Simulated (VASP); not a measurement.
# Settings for MgO: energy and pressure at two fixed cells

MgO, R3m (no. 160), 2 atoms in the cell. RVV10; PAW potentials Mg, O (PBE set). VASP 6.6.1.

Wanted: energy difference within 1 meV/atom; pressure within 0.1 GPa; forces within 0.005 eV/Å; gap on the mesh within 0.01 eV.

Second cell: the given cell, volume scaled by 1.03.

The series start from ENCUT (eV): 520; k mesh: 7 x 7 x 7; PREC and ADDGRID: Accurate; LASPH: yes; EDIFF (eV): 1e-7; ALGO and mixing: Normal; LREAL: no; GGA_COMPAT: no. Each series keeps the choices made before it, and each single choice may use up half of a tolerance. Times cover all steps of a run.

## ENCUT (eV)

| ENCUT (eV) | Energy difference (meV/atom) | Pressure (GPa) | Forces, largest deviation (eV/Å) | Gap on the mesh (eV) | Time (s) |
|---|---|---|---|---|---|
| 300 | -5.5 | -34.71 | 0.0018 | 4.863 | 22 |
| 350 | -9.5 | -9.42 | 0.0017 | 4.868 | 26 |
| 400 | -8.8 | 1.37 | 0.0004 | 4.854 | 38 |
| 450 | -10.8 | 5.49 | 0.0007 | 4.848 | 61 |
| 520 | -10.6 | 6.67 | 0.0006 | 4.847 | 63 |
| 600 | -10.5 | 6.34 | 0.0006 | 4.848 | 63 |
| 700 | -10.3 | 6.23 | 0.0004 | 4.851 | 97 |
| 800 (reference) | -10.4 | 6.48 | 0.0000 | 4.854 | 100 |

Chosen: 800; the next looser run is off by more than half of the tolerance, so convergence isn't shown beyond this value.

## k mesh

| k mesh | Energy difference (meV/atom) | Pressure (GPa) | Forces, largest deviation (eV/Å) | Gap on the mesh (eV) | Time (s) |
|---|---|---|---|---|---|
| 4 x 4 x 4 | -10.4 | 6.50 | 0.0007 | 4.845 | 96 |
| 5 x 5 x 5 | -10.4 | 6.47 | 0.0001 | 4.852 | 94 |
| 7 x 7 x 7 | -10.4 | 6.48 | 0.0000 | 4.854 | 100 |
| 9 x 9 x 9 | -10.4 | 6.48 | 0.0000 | 4.854 | 113 |
| 12 x 12 x 12 (reference) | -10.4 | 6.48 | 0.0000 | 4.854 | 123 |

Chosen: 5 x 5 x 5, the loosest value from which every tighter one stays within half of the tolerance.

## PREC and ADDGRID

| PREC and ADDGRID | Energy difference (meV/atom) | Pressure (GPa) | Forces, largest deviation (eV/Å) | Gap on the mesh (eV) | Time (s) |
|---|---|---|---|---|---|
| Low | -10.5 | 6.51 | 0.0011 | 4.853 | 10 |
| Normal | -10.4 | 6.47 | 0.0000 | 4.852 | 58 |
| Accurate | -10.4 | 6.47 | 0.0000 | 4.852 | 94 |
| Accurate, ADDGRID (reference) | -10.4 | 6.47 | 0.0000 | 4.852 | 135 |

Chosen: Low.

## LASPH

| LASPH | Energy difference (meV/atom) | Pressure (GPa) | Forces, largest deviation (eV/Å) | Gap on the mesh (eV) | Time (s) |
|---|---|---|---|---|---|
| no | -10.5 | 6.51 | 0.0001 | 4.853 | 8.6 |
| yes (reference) | -10.5 | 6.51 | 0.0000 | 4.853 | 10 |

Chosen: no.

## EDIFF (eV)

| EDIFF (eV) | Energy difference (meV/atom) | Pressure (GPa) | Forces, largest deviation (eV/Å) | Gap on the mesh (eV) | Time (s) |
|---|---|---|---|---|---|
| 0.0001 | -10.5 | 6.53 | 0.0009 | 4.853 | 7.1 |
| 1e-5 | -10.5 | 6.50 | 0.0001 | 4.852 | 7.9 |
| 1e-6 | -10.5 | 6.50 | 0.0001 | 4.852 | 8.2 |
| 1e-7 | -10.5 | 6.51 | 0.0000 | 4.853 | 8.6 |
| 1e-8 (reference) | -10.5 | 6.52 | 0.0000 | 4.853 | 10 |

Chosen: 0.0001.

## ALGO and mixing

| ALGO and mixing | Energy difference (meV/atom) | Pressure (GPa) | Forces, largest deviation (eV/Å) | Gap on the mesh (eV) | Time (s) |
|---|---|---|---|---|---|
| Normal | -10.5 | 6.53 | 0.0000 | 4.853 | 7.1 |
| Fast | -10.5 | 5.81 | 0.0011 | 4.846 | 8.1 |
| All | -10.5 | 6.56 | 0.0009 | 4.853 | 11 |
| Damped, TIME 0.4 | -10.5 | 7.04 | 0.0007 | 4.839 | 11 |

Chosen: Normal; no other choice that stays within half of the tolerance saves 30 % of the time.

All of these runs have EDIFF = 0.0001, as chosen above.

## LREAL

| LREAL | Energy difference (meV/atom) | Pressure (GPa) | Forces, largest deviation (eV/Å) | Gap on the mesh (eV) | Time (s) |
|---|---|---|---|---|---|
| no | -10.5 | 6.53 | 0.0000 | 4.853 | 7.1 |
| Auto | -21.1 | 5.13 | 0.0190 | 4.848 | 7.9 |

Chosen: no.

## GGA_COMPAT

| GGA_COMPAT | Energy difference (meV/atom) | Pressure (GPa) | Forces, largest deviation (eV/Å) | Gap on the mesh (eV) | Time (s) |
|---|---|---|---|---|---|
| no | -10.5 | 6.53 | 0.0000 | 4.853 | 7.1 |
| yes | -10.5 | 6.52 | 0.0002 | 4.853 | 7.9 |

Chosen: no.

## All choices together

| Input | Energy difference (meV/atom) | Pressure (GPa) | Forces, largest deviation (eV/Å) | Gap on the mesh (eV) | Time (s) |
|---|---|---|---|---|---|
| program defaults, coarse mesh (naive) | -11.8 | 1.20 | 0.0008 | 4.853 | 12 |
| chosen settings | -10.5 | 6.53 | 0.0002 | 4.853 | 7.1 |
| reference settings throughout | -10.4 | 6.48 | 0.0000 | 4.854 | 159 |

The chosen settings stay within the tolerance of the reference run, but the reference itself isn't shown to be converged in: ENCUT (eV).

Values of the reference run: Forces: 0.1713, 0.1713, 0.1713, -0.1713, -0.1713, -0.1713 eV/Å.

## The input

INCAR:
```
ALGO     = Normal         # electronic algorithm
BPARAM   = 6.3          
CPARAM   = 0.0093       
EDIFF    = 1E-4           # SCF threshold, eV
ENCUT    = 800            # plane-wave cutoff, eV
GGA      = ML             # functional
GGA_COMPAT= False        
ISIF     = 2              # what is computed and relaxed
ISMEAR   = 0              # smearing method
IVDW_NL  = 2            
KPAR     = 4            
LASPH    = False          # aspherical terms in the spheres
LCHARG   = False          # write CHGCAR
LREAL    = False          # projectors in reciprocal space
LUSE_VDW = True         
LWAVE    = False          # write WAVECAR
NBANDS   = 11             # bands
NELM     = 150            # most SCF steps
PREC     = Low            # precision mode
SIGMA    = 0.02           # smearing width, eV
```

KPOINTS:
```
Automatic mesh
0
Gamma
  5 5 5
  0 0 0
```

POSCAR.step1:
```
MgO
1.0
    0.0000000000      2.1177651331      2.1177651331
    2.1177651331      0.0000000000      2.1177651331
    2.1177651331      2.1177651331      0.0000000000
Mg O
1 1
Direct
    0.0000000000      0.0000000000      0.0000000000
    0.5000000000      0.5000000000      0.5000000000
```

POSCAR.step2:
```
MgO
1.0
    0.0000000000      2.0970013927      2.0970013927
    2.0970013927      0.0000000000      2.0970013927
    2.0970013927      2.0970013927      0.0000000000
Mg O
1 1
Direct
    0.0000000000      0.0000000000      0.0000000000
    0.5068830500      0.5068830500      0.5068830500
```

Commands (each step's output is kept before the next begins):
```
cat potpaw_PBE.64/Mg/POTCAR potpaw_PBE.64/O/POTCAR > POTCAR
cp POSCAR.step1 POSCAR
mpirun -np 4 vasp_std > vasp.out
rm WAVECAR CHG
cp POSCAR.step2 POSCAR
mpirun -np 4 vasp_std > vasp.out
```

Limits: One atom is displaced by 0.05 Å on purpose; pressure, forces and gap belong to that cell (POSCAR.step2), and the energy difference is that of POSCAR.step1 less this one, displacement or strain included.

The chosen input took VASP 6.6.1 7.1 s on 4 cores (Intel Xeon Platinum 8488C (Sapphire Rapids)), a shared host.

## An input that fails: cutoff far too low

It runs to its end, but against the unchanged starting input it is off by 28.0 meV/atom in the energy difference, 299.75 GPa in the pressure, 0.0472 eV/Å in the forces, 1.699 eV in the gap on the mesh.

Changes against the starting input:
```
(all steps)
- ENCUT = 520
+ ENCUT = 150
```
